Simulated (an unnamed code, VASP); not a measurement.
# Cu3Pt in two plane-wave programs, part 2 of 2

One calculation is typed for both programs; each brings its own data sets. How far apart do they land? The two relaxations start from unlike cells of this crystal (the structure described is the unnamed code's start), so only their ends are compared.

VASP 6.6.1 and the unnamed code.

So far: The starting structure; VASP: relaxation of cell and atoms, PBEsol with D3(BJ).

### 3. The unnamed code: relaxation of cell and atoms, PBEsol with D3(BJ)

Level of this step: the unnamed code beside VASP: Kohn-Sham DFT, plane waves, PBEsol with D3(BJ) (unnamed code).

The unnamed code runs on its default PAW (the set named soft_2) files.

Its own start cell and the same functional, mesh and smearing now go to the unnamed code, which takes its cutoff from its data sets.

input.yaml reads:

```yaml
crystal:
  lattice:
    - [3.71, 0.0, 0.0]
    - [0.0, 3.71, 0.0]
    - [0.0, 0.0, 3.71]
  atoms:
    - { symbol: Cu, position: [0.0, 0.5, 0.5] }
    - { symbol: Cu, position: [0.5, 0.0, 0.5] }
    - { symbol: Cu, position: [0.5, 0.5, 0.0] }
    - { symbol: Pt, position: [0.0, 0.0, 0.0] }
kpoints:
  mp_grid: { grid: [10, 10, 10] }
hamiltonian:
  xc: pbesol
  dispersion: d3bj
scf:
  occupations: { method: gaussian, width: 0.1 }
output:
  forces: true
  stress: true
  eigenvalues: true
  write_density: true
  write_potential: true
  elf: true
  volumetric_format: npy
relax:
  adjacent_minimum: "off"
  f_tol: 0.005
  max_steps: 60
  cell: { stress_tol: 0.03 }
```

On the command line:

```console
> dft run input.yaml --threads 4 --pin off --max-ram 8192MiB --backend cpu --events-out ev --progress --plain --runs-dir out
```

Numbers of over 12 decimals in the logs are rounded to 6 here.

Output:

```text
Engine: dft, aarch64-unknown-linux-gnu
Pseudopotentials: kind: paw
Pseudopotential: Cu, paw, valence charge 19, recommended cutoff 420 eV (normal), Cu.paw
Pseudopotential: Pt, paw, valence charge 18, recommended cutoff 420 eV (normal), Pt.paw
Functional definition: PBEsol
  exchange = pbesol_x
  correlation = pbesol_c
Crystal: 4 atoms, lattice volume = 51.065 Å³
Basis set: ecut = 420 eV, 1021 PW (Γ), exchange–correlation on 50×50×50 points (8 copies of the dense FFT grid, shifted against one another)
Bands: 45, of which v1, the nominal top of the filled ones, is band 38 counted from 1 (37 counted from 0)
Symmetry: 48 space group operations
Space group: Pm-3m (ITA 221), of the structure as read, at distance tolerance 3.7e-5 Å
k-points: 56 of 1000
Non-local potential: Cu, projectors of the file, l = 0: 3, l = 1: 2, l = 2: 3, l = 3: 1
Non-local potential: Pt, projectors of the file, l = 0: 3, l = 1: 2, l = 2: 2, l = 3: 1
PAW form: soft (Blöchl's): semilocal exchange-correlation on the pseudo side does not see the compensation charge
PAW frozen core: Cu, regenerated for the run's functional, and the local potential with it (the file was generated under x = pbe(κ = 0.804, μ = 0.219515), c = pbe(β = 0.066725))
PAW frozen core: Pt, regenerated for the run's functional, and the local potential with it (the file was generated under x = pbe(κ = 0.804, μ = 0.219515), c = pbe(β = 0.066725))
PAW one-centre angular grid: Cu, 590 points (default); XC on 64 Gauss nodes
PAW one-centre angular grid: Pt, 590 points (default); XC on 64 Gauss nodes
Initial density: superposition of atomic densities (neutral atoms: chi_scale 0, normalization atom), corrected by the library's trained network
Initial wavefunctions: pseudopotential atomic-orbital guess
Functional: x = pbesol(κ = 0.804, μ = 0.123457), c = pbesol(β = 0.046)
SCF iter   1: F=—  HF=-32152.934620 eV  |F-HF|=—  |Δ(HF+E_count)|=         —  Δρ=2.02e-2  dr2=1.14e-1  ethr=1.77e-3  ⟨swp⟩=5.5  Hψ=8079  notcnv=0  defer=31
preconditioner: auto → Kerker (q_TF=auto, 2.909 Å⁻¹)  [metal: Δε(μ)=0.038 eV  Ē_g=9.624 eV  σ=0.100 eV  W_gap=0.21  n_scr=18 (ndim 8)  ℏωp=34.1 eV  f_vac=0.000  D(μ)=1.63/eV (n_scr^D=18)]
SCF iter   2: F=—  HF=-32152.913481 eV  |F-HF|=—  |Δ(HF+E_count)|=   2.11e-2  Δρ=3.04e-3  dr2=3.39e-3  ethr=1.52e-4  ⟨swp⟩=2.0  Hψ=4215  notcnv=0  defer=101
SCF iter   3: F=—  HF=-32152.912235 eV  |F-HF|=—  |Δ(HF+E_count)|=   1.25e-3  Δρ=2.44e-3  dr2=2.17e-3  ethr=4.52e-6  ⟨swp⟩=2.7  Hψ=4010  notcnv=0  defer=101
SCF iter   4: F=—  HF=-32152.911521 eV  |F-HF|=—  |Δ(HF+E_count)|=   7.14e-4  Δρ=2.87e-4  dr2=2.90e-5  ethr=2.90e-6  ⟨swp⟩=2.2  Hψ=3149  notcnv=0  defer=101
SCF iter   5: F=—  HF=-32152.911563 eV  |F-HF|=—  |Δ(HF+E_count)|=   4.22e-5  Δρ=1.06e-4  dr2=3.88e-6  ethr=3.86e-8  ⟨swp⟩=2.0  Hψ=4517  notcnv=0  defer=101
SCF iter   6: F=—  HF=-32152.911563 eV  |F-HF|=—  |Δ(HF+E_count)|=   1.32e-7  Δρ=2.73e-5  dr2=3.30e-7  ethr=5.17e-9  ⟨swp⟩=2.2  Hψ=3563  notcnv=0  defer=101
SCF iter   7: F=-32152.911563 eV  HF=-32152.911563 eV  |F-HF|=3.77e-9  |Δ(HF+E_count)|=   5.12e-8  Δρ=6.67e-6  dr2=1.89e-8  ethr=1.33e-10  ⟨swp⟩=11.2  Hψ=16861  notcnv=0
SCF 1 converged in 7 iterations: F = -32152.911563 eV  dr2 = 1.89e-8
  greatest PAW one-centre occupation: 1.000 electrons in one spin orbital (limit 2), on the Cu atom at site 2 (counted from 0), in its partial waves of l = 0
relax step   1: F+E_penalty+E_count = -32152.91156323 eV  Δ(F+E_penalty+E_count) = +0.000e0 eV  max|allowed force component| = 2.919e-28 eV/Å  Δτ_max = 0.0000 Å  P = -13.659 GPa  Ω = 51.065 Å³  (7 SCF iters, dr2 threshold 1.00e-7 eV, accepted)
[...]
relax step   6: F+E_penalty+E_count = -32153.07781651 eV  Δ(F+E_penalty+E_count) = +5.678e-6 eV  max|allowed force component| = 9.335e-30 eV/Å  Δτ_max = 0.0000 Å  P = +0.000 GPa  Ω = 47.445 Å³  energy of the carried Pulay correction = -7.200e-6 eV  (6 SCF iters, dr2 threshold 5.73e-9 eV, accepted)
[...]
relax step   7: F+E_penalty+E_count = -32153.07781651 eV  Δ(F+E_penalty+E_count) = -2.547e-11 eV  max|allowed force component| = 1.136e-29 eV/Å  Δτ_max = 0.0000 Å  P = +0.000 GPa  Ω = 47.445 Å³  stress off target by 4.32e-4 GPa  SCF on the basis re-selected at this cell (its energy is not comparable with the rows above)  (8 SCF iters)
basis re-selected at this cell: Δ(F+E_penalty+E_count) = -2.547e-11 eV, ΔP = +0.000 GPa vs the last step (what re-selecting the basis moved, of the pressure what is left beyond the Pulay correction that the steps carried, after the strain that the cell walked since its last selection, with what the two solves' SCF thresholds leave and, on support functions, any second-order correction that the steps lacked; it is no  [...]
SCF converged after 8 iterations
Free energy (F): -32153.077817 eV
Harris-Foulkes:  -32153.077817 eV  (|F-HF|=3.64e-12)
Internal energy: -32153.069797 eV  (E = F + TS)
E sigma→0 (E₀):  -32153.073807 eV
Entropy (-TS):   -0.008020 eV (-2.005 meV/atom)
Fermi energy:    19.747181 eV
--- Per-component energies (eV) ---
  E_band       = -1080.395320
  E_kinetic    = 1544.029670
  E_local      = -13333.710582  (includes V_loc(G=0)·N_el)
  E_nonlocal   = 1379.069896
  E_hartree    = 5811.327949
  E_xc         = -530.387206
  E_vxc        = -652.521371  (∫ρ·V_xc dr)
  E_paw        = -14195.774435  (= ΣΔE_a)
  E_vpaw       = -1639.919844  (= ΣTr[D̂ρ^β])
  E_aug_tail   = 0.001039  (compensation charges beyond the density's cutoff)
  E_ewald      = -12826.075962
  E_disp       = -2.455753  (pairwise vdW)
  E_core_change = 0.905588  (= ΣΔE_core)
  E_smearing   = -0.008020  (= −TS)
  E_closure    = -0.000000  (closes the sum)
  Σ components = -32153.077817   (vs F -32153.077817, Δ=0.00e0)
--- Forces (eV/Å), atoms counted from 1 ---
  atom   1  Cu     0.00000000     0.00000000     0.00000000
  atom   2  Cu     0.00000000    -0.00000000     0.00000000
  atom   3  Cu    -0.00000000     0.00000000     0.00000000
  atom   4  Pt    -0.00000000     0.00000000    -0.00000000
  max |Σ_I F_I| component: 4.02e-29 eV/Å
--- Stress (GPa, compression-positive) ---
        0.000432       0.000000      -0.000000
        0.000000       0.000432       0.000000
       -0.000000       0.000000       0.000432
  P = ⅓ Tr σ = 0.0004 GPa (0.004 kbar)
--- Band table (eV; the first three rows and the last of 56) ---
  k-point 0: bands = [... 34 lower, 19.7341, 19.7341, 19.7341, 21.5235, 21.5235, 21.5235, 27.4138, 29.3303, ... 3 higher]
  k-point 1: bands = [... 34 lower, 19.3839, 19.3839, 19.7287, 20.9343, 22.0544, 22.0544, 27.7298, 29.1604, ... 3 higher]
  k-point 2: bands = [... 34 lower, 18.8789, 18.9446, 19.7149, 19.7770, 23.1130, 23.1130, 28.0626, 28.7535, ... 3 higher]
  k-point 55: bands = [... 34 lower, 19.0105, 19.1315, 19.1315, 19.1315, 19.2766, 19.2766, 23.9433, 25.6963, ... 3 higher]
--- Relaxed structure (5 steps of the walk, 5 accepted, 2 SCFs on fresh bases) ---
  F+E_penalty+E_count = -32153.07781651 eV   max|allowed force component| = 1.136e-29 eV/Å   (the final SCF, on the basis selected at the relaxed cell)
  cell:  # Å, volume = 47.4452 Å³
    - [3.620184, 0, 0]
    - [0, 3.620184, 0]
    - [0, 0, 3.620184]
  atoms:
    - { symbol: Cu, position: [0, 0.5, 0.5] }
    - { symbol: Cu, position: [0.5, 0, 0.5] }
    - { symbol: Cu, position: [0.5, 0.5, 0] }
    - { symbol: Pt, position: [0, 0, 0] }
```

Elapsed: 15 s, on 4 threads of Arm Neoverse V2, shared host; peak memory 0.45 GiB.

### 4. Comparison

Known differences besides the potentials themselves: the data sets hold 75 valence electrons in the unnamed code (on its default PAW (the set named soft_2) files) and 43 in VASP; the cutoff is 420 eV in the unnamed code and 600 eV in VASP; the unnamed code makes its cores anew for this functional, VASP keeps those of its PBE data sets; the unnamed code adds a Pulay correction to the stress that steers its cell, VASP none. Total energies have different zeros and are not compared.

Both answers:

```
                                         quantity  unnamed  VASP  difference
                                      volume (Å³)   47.45  47.55     -0.22 %
edge a after relaxation, in the typed setting (Å)   3.620  3.623     -0.07 %
```

### 5. Outcome

| Property | Result |
| --- | --- |
| difference in volume (relaxation of cell and atoms, PBEsol with D3(BJ)) | -0.22 % |

The difference in volume is -0.22 % (relaxation of cell and atoms, PBEsol with D3(BJ)), within the 1.2 % picked in this series as the mark of a large difference, as far as the stopping tolerances let one tell. The data sets hold unlike numbers of valence electrons (75 in the unnamed code and 43 in VASP), so part of the differences may come from the potentials. 1 further pair of this series is not shown here. How closely two codes agree says nothing of how well the functional describes the real material.

[Lines on the potential files, build, host, timing and source positions are cut from VASP's logs without a mark.]

[Logs are printed without paths, hosts, clocks, repeated set-up lines and the standing remarks that a program may print on its own settings, such as how far it seeks lower states.]

[Hosts, paths, dates, database ids (printed as entryN), source tags and the programs' standing remarks are cut or masked in the printed files.]

[VASP runs that did not converge can be left out without a line of their own.]
